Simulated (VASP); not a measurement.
# CsEuCl3 (P4mm) in VASP: single point with PBEsol

Aim: the single point of CsEuCl3 with PBEsol.

All numbers are computed with VASP 6.6.1; they aren't measurements. Logs are shortened: lines on timing, memory, paths and dates and some standing lists are left out, and cuts for length are marked.

### Step 1. The cell of the first run

The structure is tetragonal, space group P4mm (No. 99). Conventional cell: a = 5.551 Å, b = 5.551 Å, c = 5.542 Å, α = 90.00°, β = 90.00°, γ = 90.00°. Cs (site symmetry 4mm) has 12 Cl at 3.89 to 3.95 Å and 8 Eu at 4.79 to 4.81 Å within 5.1 Å. Eu (site symmetry 4mm) has 6 Cl at 2.77 to 2.78 Å within 3.6 Å. Cl (site symmetry 4mm) has 2 Eu at 2.77 Å within 3.6 Å. Within 3.7 Å of Cl (site symmetry 2mm) lie 2 Eu at 2.78 Å.

### Step 2. Single point, PBEsol, collinear spin, ferromagnetic start

File INCAR:

```
PREC     = Accurate       # precision mode
ENCUT    = 600            # plane-wave cutoff, eV
EDIFF    = 1E-6           # SCF threshold, eV
ISMEAR   = 0              # smearing method
SIGMA    = 0.02           # smearing width, eV
LREAL    = False          # projectors in reciprocal space
LASPH    = True           # aspherical terms in the spheres
NELM     = 200            # most SCF steps
ALGO     = Normal         # electronic algorithm
ISIF     = 2              # what is computed and relaxed
LWAVE    = False          # write WAVECAR
LCHARG   = False          # write CHGCAR
ISPIN    = 2              # spin polarisation
MAGMOM   = 0 0 0 0 7.46 7.46 7.46 7.46 0 0 0 0 0 0 0 0 0 0 0 0 # initial moments
LORBIT   = 11             # projections on sites
LMAXMIX  = 6              # l up to which the mixer works
GGA      = PS             # functional
NBANDS   = 114            # bands
GGA_COMPAT= False        
KPAR     = 2            
NCORE    = 2
```

File KPOINTS:

```
Automatic mesh
0
Gamma
  2 2 2
  0.5 0.5 0.5
```

File POSCAR:

```
CsEuCl3
1.0
   -5.5509337399      5.5509337399      5.5417578821
    5.5509337399     -5.5509337399      5.5417578821
    5.5509337399      5.5509337399     -5.5417578821
Cs Eu Cl
4 4 12
Direct
    0.0006654416      0.0006654416      0.0000000000
    0.5006654416      0.5006654416      0.0000000000
    0.5006654416      0.0006654416      0.5000000000
    0.0006654416      0.5006654416      0.5000000000
    0.4990717996      0.4990717996      0.5000000000
    0.9990717996      0.9990717996      0.5000000000
    0.9990717996      0.4990717996      0.0000000000
    0.4990717996      0.9990717996      0.0000000000
    0.7488486860      0.7488486860      0.5000000000
    0.2488486860      0.2488486860      0.5000000000
    0.2488486860      0.7488486860      0.0000000000
    0.7488486860      0.2488486860      0.0000000000
    0.4972070364      0.2472070364      0.2500000000
    0.9972070364      0.7472070364      0.2500000000
    0.9972070364      0.2472070364      0.7500000000
    0.4972070364      0.7472070364      0.7500000000
    0.2472070364      0.4972070364      0.2500000000
    0.7472070364      0.9972070364      0.2500000000
    0.7472070364      0.4972070364      0.7500000000
    0.2472070364      0.9972070364      0.7500000000
```

Potentials or basis: VASP PAW PBE potentials, release 64 (Cs_sv, Eu, Cl).

On the command line:

```bash
> cat potpaw_PBE.64/Cs_sv/POTCAR potpaw_PBE.64/Eu/POTCAR potpaw_PBE.64/Cl/POTCAR > POTCAR
> mpirun -np 4 vasp_std > vasp.out
```

OUTCAR:

```text
PREC = Accurate
   ENCUT = 600
   EDIFF = 1E-6
   ISMEAR = 0
   LREAL = False
   LASPH = True
   NELM = 200
   ISIF = 2
   ISPIN = 2
   LORBIT = 11
   GGA = PS

 ion  position               nearest neighbor table
   1  0.001  0.001  0.000-
   2  0.501  0.501  0.000-
   3  0.501  0.001  0.500-
   4  0.001  0.501  0.500-
   5  0.499  0.499  0.500-   9 2.77  10 2.77  13 2.78  16 2.78  17 2.78  19 2.78
   6  0.999  0.999  0.500-  10 2.77   9 2.77  14 2.78  15 2.78  18 2.78  20 2.78
   7  0.999  0.499  0.000-  11 2.77  12 2.77  14 2.78  15 2.78  17 2.78  19 2.78
   8  0.499  0.999  0.000-  12 2.77  11 2.77  13 2.78  16 2.78  18 2.78  20 2.78
   9  0.749  0.749  0.500-   5 2.77   6 2.77
  10  0.249  0.249  0.500-   6 2.77   5 2.77
  11  0.249  0.749  0.000-   7 2.77   8 2.77
  12  0.749  0.249  0.000-   8 2.77   7 2.77
  13  0.497  0.247  0.250-   5 2.78   8 2.78
  14  0.997  0.747  0.250-   6 2.78   7 2.78
  15  0.997  0.247  0.750-   6 2.78   7 2.78
  16  0.497  0.747  0.750-   5 2.78   8 2.78
  17  0.247  0.497  0.250-   5 2.78   7 2.78
  18  0.747  0.997  0.250-   6 2.78   8 2.78
  19  0.747  0.497  0.750-   5 2.78   7 2.78
  20  0.247  0.997  0.750-   6 2.78   8 2.78

  LATTYP: Found a body centered tetragonal cell.
 ALAT       =    11.1018674798
 C/A-ratio  =     0.9983469704

  Lattice vectors:

 A1 = (  -5.5509337399,   5.5509337399,   5.5417578821)
 A2 = (   5.5509337399,  -5.5509337399,   5.5417578821)
 A3 = (   5.5509337399,   5.5509337399,  -5.5417578821)

Analysis of symmetry for initial positions (statically):
=====================================================================
 Subroutine PRICEL returns following result:

  LATTYP: Found a simple tetragonal cell.
 ALAT       =     5.5509337399
 C/A-ratio  =     0.9983469704
[... 12 lines left out ...]
 Subroutine GETGRP returns: Found  8 space group operations
 (whereof  8 operations were pure point group operations)
 out of a pool of 16 trial point group operations.

The static configuration has the point symmetry C_4v.

Analysis of symmetry for dynamics (positions and initial velocities):
=====================================================================
 Subroutine PRICEL returns following result:

  LATTYP: Found a simple tetragonal cell.
 ALAT       =     5.5509337399
 C/A-ratio  =     0.9983469704
[... 12 lines left out ...]
 Subroutine GETGRP returns: Found  8 space group operations
 (whereof  8 operations were pure point group operations)
 out of a pool of 16 trial point group operations.

The dynamic configuration has the point symmetry C_4v.

Analysis of structural, dynamic, and magnetic symmetry:
=====================================================================
 Subroutine PRICEL returns following result:

  LATTYP: Found a simple tetragonal cell.
 ALAT       =     5.5509337399
 C/A-ratio  =     0.9983469704
[... 12 lines left out ...]
 Subroutine GETGRP returns: Found  8 space group operations
 (whereof  8 operations were pure point group operations)
 out of a pool of 16 trial point group operations.

The overall configuration has the point symmetry C_4v.

 Subroutine INISYM returns: Found  8 space group operations
 (whereof  8 operations are pure point group operations),
 and found     4 'primitive' translations

----------------------------------------------------------------------------------------

                                     Primitive cell

  volume of cell :     170.7574

  direct lattice vectors                    reciprocal lattice vectors
     0.000000000  5.550933740  0.000000000     0.000000000  0.180149872  0.000000000
     5.550933740  0.000000000  0.000000000     0.180149872  0.000000000  0.000000000
     0.000000000  0.000000000 -5.541757882     0.000000000  0.000000000 -0.180448158

  length of vectors
     5.550933740  5.550933740  5.541757882     0.180149872  0.180149872  0.180448158

  position of ions in fractional coordinates (direct lattice)
[... 47 lines left out ...]
   total plane-waves  NPLWV = 512000
   dimension x,y,z NGX =    80 NGY =   80 NGZ =   80
   dimension x,y,z NGXF=   160 NGYF=  160 NGZF=  160
   ions per type =               4   4  12
   NGX,Y,Z   is equivalent  to a cutoff of  13.84, 13.84, 13.84 a.u.
   NGXF,Y,Z  is equivalent  to a cutoff of  27.68, 27.68, 27.68 a.u.
 SYSTEM =  unknown system
   PREC   = accura    normal or accurate (medium, high low for compatibility)
   ISTART =      0    job   : 0-new  1-cont  2-samecut
   ICHARG =      2    charge: 1-file 2-atom 10-const
   ISPIN  =      2    spin polarized calculation?
   LNONCOLLINEAR =      F non collinear calculations
   LSORBIT =      F    spin-orbit coupling
   LASPH  =      T    aspherical Exc in radial PAW
   ENCUT  =  600.0 eV  44.10 Ry    6.64 a.u.  19.19 19.19 19.19*2*pi/ulx,y,z
   NELM   =    200;   NELMIN=  2; NELMDL= -5     # of ELM steps
   EDIFF  = 0.1E-05   stopping-criterion for ELM
   LREAL  =      F    real-space projection
   EDIFFG = 0.1E-04   stopping-criterion for IOM
   NSW    =      0    number of steps for IOM
   IBRION =     -1    ionic relax: 0-MD 1-quasi-New 2-CG
   NFREE  =      0    steps in history (QN), initial steepest desc. (CG)
   ISIF   =      2    stress and relaxation
   ISYM   =      2    0-nonsym 1-usesym 2-fastsym
   POTIM  = 0.5000    time-step for ionic-motion
   TEBEG  =    0.0;   TEEND  =   0.0 temperature during run
   PSTRESS=    0.0 pullay stress
   NELECT =     188.0000    total number of electrons
   NUPDOWN=      -1.0000    fix difference up-down
   EMIN   =  10.00;   EMAX   =-10.00  energy-range for DOS
   EFERMI =   0.00;   METHOD = LEGACY
   ISMEAR =     0;   SIGMA  =   0.02  broadening in eV -4-tet -1-fermi 0-gaus
   EFERMI_NEDOS =   21; number of points for ismear=-14 and -15
   IALGO  =     38    algorithm
   IMIX   =      4    mixing-type and parameters
     AMIX     =   0.40;   BMIX     =  1.00
     AMIX_MAG =   1.60;   BMIX_MAG =  1.00
  volume/ion in A,a.u.               =      34.15       230.47
  Fermi-wavevector in a.u.,A,eV,Ry     =   1.064913  2.012394 15.429555  1.134040
  Thomas-Fermi vector in A             =   2.200448
   LORBIT       =     11    0 simple, 1 ext, 2 COOP (PROOUT), +10 PAW based schemes
   GGA     = PS    functional components
   LHFCALC =     F    Hartree Fock is set to
   AEXX    =    0.0000 exact exchange contribution
   IVDW    =     0    specifies the selected vdW correction
   LEPSILON=     F    determine dielectric tensor
   LRPA    =     F    only Hartree local field effects (RPA)
 spin polarized calculation
 Gauss-broadening in eV      SIGMA  =   0.02
  energy-cutoff  :      600.00
  volume of cell :      683.03
 maximum number of plane-waves:     22802
 NGX is ok and might be reduce to    80
   NGX = 39   NGY = 39   NGZ = 39

 number of electron     188.0000009 magnetization      27.9999990

 Free energy of the ion-electron system (eV)
  ---------------------------------------------------
  ext. energy  EPLUGINS =         0.00000000
  ---------------------------------------------------
  free energy    TOTEN  =      -118.96887077 eV

  energy without entropy =     -118.96887077  energy(sigma->0) =     -118.96887077

 E-fermi :   3.5669     XC(G=0):  -8.1475

 val. band max:        3.4676281623   @ k =  -0.2500   0.2500   0.2500
 cond. band min:       4.2361635921   @ k =  -0.2500  -0.2500   0.2500
 fundamental gap:      0.7685354297
 Fermi energy:         3.5668853548

 spin component 1

 k-point     1 :       0.2500    0.2500    0.2500
  band No.  band energies     occupation
      1     -38.2307      1.00000
      2     -38.2307      1.00000
      3     -38.2307      1.00000
      4     -38.2307      1.00000
      5     -20.2107      1.00000
      6     -20.2107      1.00000
[... 316 lines left out ...]
    105       3.4012      1.00000
    106       3.4077      1.00000
 Fermi energy:         3.5668853548

 spin component 2

 k-point     1 :       0.2500    0.2500    0.2500
  band No.  band energies     occupation
      1     -35.1399      1.00000
      2     -35.1399      1.00000
      3     -35.1399      1.00000
      4     -35.1399      1.00000
      5     -20.2093      1.00000
      6     -20.2093      1.00000
[... 316 lines left out ...]
    105       7.1235      0.00000
    106       7.1345      0.00000
 [bands above 106 left out]

------------------------ aborting loop because EDIFF is reached ----------------------------------------

  FORCE on cell =-STRESS in cart. coord.  units (eV):
  Direction    XX          YY          ZZ          XY          YZ          ZX
  --------------------------------------------------------------------------------------
  -------------------------------------------------------------------------------------
  Total       -0.3337043     -0.3337043      0.0444431      0.0000000      0.0000000     -0.0000000
  in kB       -0.7827674     -0.7827674      0.1042499      0.0000000      0.0000000     -0.0000000
  external PRESSURE =      -0.4870950 kB  Pullay stress =       0.0000000 kB

 VOLUME and BASIS-vectors are now :
 -----------------------------------------------------------------------------
  energy-cutoff  :      600.00
  volume of cell :      683.03
      direct lattice vectors                 reciprocal lattice vectors
    -5.550933740  5.550933740  5.541757882     0.000000000  0.090074936  0.090224079
     5.550933740 -5.550933740  5.541757882     0.090074936  0.000000000  0.090224079
     5.550933740  5.550933740 -5.541757882     0.090074936  0.090074936  0.000000000

 POSITION                                       TOTAL-FORCE (eV/Angst)
 -----------------------------------------------------------------------------------
      0.00000      0.00000      0.00738        -0.000000     -0.000000      0.002812
      0.00000      0.00000      5.54913        -0.000000     -0.000000      0.002812
      0.00000      5.55093      0.00738         0.000000      0.000000      0.002812
      5.55093      0.00000      0.00738         0.000000      0.000000      0.002812
      2.77547      2.77547      2.76059         0.000000      0.000000     -0.002880
      2.77547      2.77547      8.30235         0.000000      0.000000     -0.002880
[... 12 lines left out ...]
      2.77547      5.55093      2.73992         0.000000     -0.000000      0.002236
      8.32640      0.00000      2.73992         0.000000     -0.000000      0.002236
 -----------------------------------------------------------------------------------
    total drift:                               -0.000001     -0.000001      0.000556

  FREE ENERGIE OF THE ION-ELECTRON SYSTEM (eV)
  ---------------------------------------------------
  free  energy   TOTEN  =      -118.9688707653 eV

  energy  without entropy=     -118.9688707653  energy(sigma->0) =     -118.96887077

 total charge

# of ion       s       p       d       f       tot
--------------------------------------------------
    1        1.839   4.698   0.015   0.000   6.552
    2        1.839   4.698   0.015   0.000   6.552
    3        1.839   4.698   0.015   0.000   6.552
    4        1.839   4.698   0.015   0.000   6.552
    5        2.025   5.756   0.269   6.783  14.832
    6        2.025   5.756   0.269   6.783  14.832
[... 12 lines left out ...]
   19        1.581   3.542   0.000   0.000   5.123
   20        1.581   3.542   0.000   0.000   5.123
--------------------------------------------------
tot         34.429  84.314   1.133  27.130 147.007

 magnetization (x)

# of ion       s       p       d       f       tot
--------------------------------------------------
    1        0.000   0.000   0.001   0.000   0.002
    2        0.000   0.000   0.001   0.000   0.002
    3        0.000   0.000   0.001   0.000   0.002
    4        0.000   0.000   0.001   0.000   0.002
    5       -0.013  -0.103   0.043   6.737   6.665
    6       -0.013  -0.103   0.043   6.737   6.665
[... 12 lines left out ...]
   19       -0.002  -0.017   0.000   0.000  -0.018
   20       -0.002  -0.017   0.000   0.000  -0.018
--------------------------------------------------
tot         -0.069  -0.611   0.178  26.948  26.446
```

It took 19 min on 4 MPI ranks of AMD EPYC 7R43 (Zen 3), shared host; peak memory 0.85 GiB.

Results:

| Property | Result |
| --- | --- |
| Free energy | -118.9689 eV |
| Pressure | 0.0 GPa |
| Largest force | 0.004 eV/Å |
| Band gap on the k mesh | 0.77 eV |
| Net moment | 28.00 μB per cell |
| Site moments | Cs +0.00; Eu +6.67; Cl -0.02 μB |
| Valence electrons inside the program's atomic spheres | Cs 6.55; Eu 14.83; Cl 5.12 |

Forces on the atoms (eV/Å):
```
Cs   0.000  0.000  0.003
Cs   0.000  0.000  0.003
Cs   0.000  0.000  0.003
Cs   0.000  0.000  0.003
Eu   0.000  0.000 -0.003
Eu   0.000  0.000 -0.003
Eu   0.000  0.000 -0.003
Eu   0.000  0.000 -0.003
Cl   0.000  0.000 -0.004
Cl   0.000  0.000 -0.004
Cl   0.000  0.000 -0.004
Cl   0.000  0.000 -0.004
Cl   0.000  0.000  0.002
Cl   0.000  0.000  0.002
Cl   0.000  0.000  0.002
Cl   0.000  0.000  0.002
Cl   0.000  0.000  0.002
Cl   0.000  0.000  0.002
Cl   0.000  0.000  0.002
Cl   0.000  0.000  0.002
```

Stress tensor (GPa, compression positive):
```
-0.08  0.00  0.00
 0.00 -0.08  0.00
 0.00  0.00  0.01
```

Caveat: semilocal functionals underestimate gaps, and a narrow one can read as zero; the PAW data sets were made with another functional, which shifts forces and pressure a little; spin-orbit coupling is left out, which moves the levels of the heavy elements; a shifted mesh leaves out Γ, where band edges can lie; semilocal functionals describe open f shells poorly, which spoils levels, moments and volumes. A k mesh can miss the band edges.
